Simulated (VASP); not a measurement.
SnS$_{2}$ (1T layered): the band gap from VASP (plane waves, PAW) at several levels of theory. Gaps are without spin-orbit coupling. Each level names its cell: its own relaxed one or PBE's. The PBE cell of mBJ and PBE0 comes from another PBE relaxation than the PBE row's, and has c = 6.64 Å against 6.96 Å there. A gap is the smallest over the k-mesh and a band path; hybrids may have named points in place of the path, and GW has the mesh alone. Without a dispersion term in the relaxation, distances and binding between the weakly bound layers, chains or molecules are unreliable, and so is what depends on them. Here PBE, RPBE, AM05 and the PBE cell put the layers too far apart, which widens the gap (compare PBE with PBE-D3(BJ)), so the errors of these rows, mBJ and PBE0 among them, come from the cell as well as from the level. mBJ is a potential without an energy functional, so only the levels count.

```json
[
 {"level": "LDA (own cell)", "band gap (eV)": "1.11", "error against measurement (eV)": "-1.07"},
 {"level": "PBE (own cell) [volume +21 % from the start]", "band gap (eV)": "1.54", "error against measurement (eV)": "-0.64"},
 {"level": "PBEsol (own cell)", "band gap (eV)": "1.44", "error against measurement (eV)": "-0.74"},
 {"level": "RPBE (own cell) [volume +30 % from the start]", "band gap (eV)": "1.61", "error against measurement (eV)": "-0.57"},
 {"level": "AM05 (own cell) [volume +14 % from the start]", "band gap (eV)": "1.54", "error against measurement (eV)": "-0.64"},
 {"level": "PBE-D3(BJ) (own cell)", "band gap (eV)": "1.29", "error against measurement (eV)": "-0.89"},
 {"level": "PBE-D4 (own cell)", "band gap (eV)": "1.28", "error against measurement (eV)": "-0.90"},
 {"level": "optB88-vdW (own cell)", "band gap (eV)": "1.22", "error against measurement (eV)": "-0.96"},
 {"level": "rev-vdW-DF2 (own cell)", "band gap (eV)": "1.21", "error against measurement (eV)": "-0.97"},
 {"level": "mBJ (TB09) (PBE cell) [volume +16 % from the start]", "band gap (eV)": "2.40", "error against measurement (eV)": "+0.22"},
 {"level": "PBE0 (PBE cell) [volume +16 % from the start]", "band gap (eV)": "3.04", "error against measurement (eV)": "+0.86"}
]
```

Measured: 2.18 eV (as given by Joseph M. Gonzalez et al., Physical Review B (2016), arXiv:1609.04381).

The cell of the LDA (own cell) run:

```cif
data_S2Sn
_chemical_formula_sum 'Sn1 S2'
_space_group_name_H-M_alt 'P-3m1'
_space_group_IT_number 164
_space_group_name_Hall '-P 3 2"'
_cell_length_a 3.63147
_cell_length_b 3.63147
_cell_length_c 5.69423
_cell_angle_alpha 90.000
_cell_angle_beta 90.000
_cell_angle_gamma 120.000
loop_
_atom_site_label
_atom_site_type_symbol
_atom_site_symmetry_multiplicity
_atom_site_Wyckoff_symbol
_atom_site_fract_x
_atom_site_fract_y
_atom_site_fract_z
_atom_site_occupancy
Sn1 Sn 1 a 0.00000 0.00000 0.00000 1
S1 S 2 d 0.33333 0.66667 0.25762 1
```

Only levels that ran to the end are used. Left out are those held back, those with too coarse a band path, GW runs whose mesh misses a band edge, hybrids' fits of cells that aren't cubic and levels without matching references; a question may draw on a part of the rest.

The compound is SnS2 in the 1T layered structure.
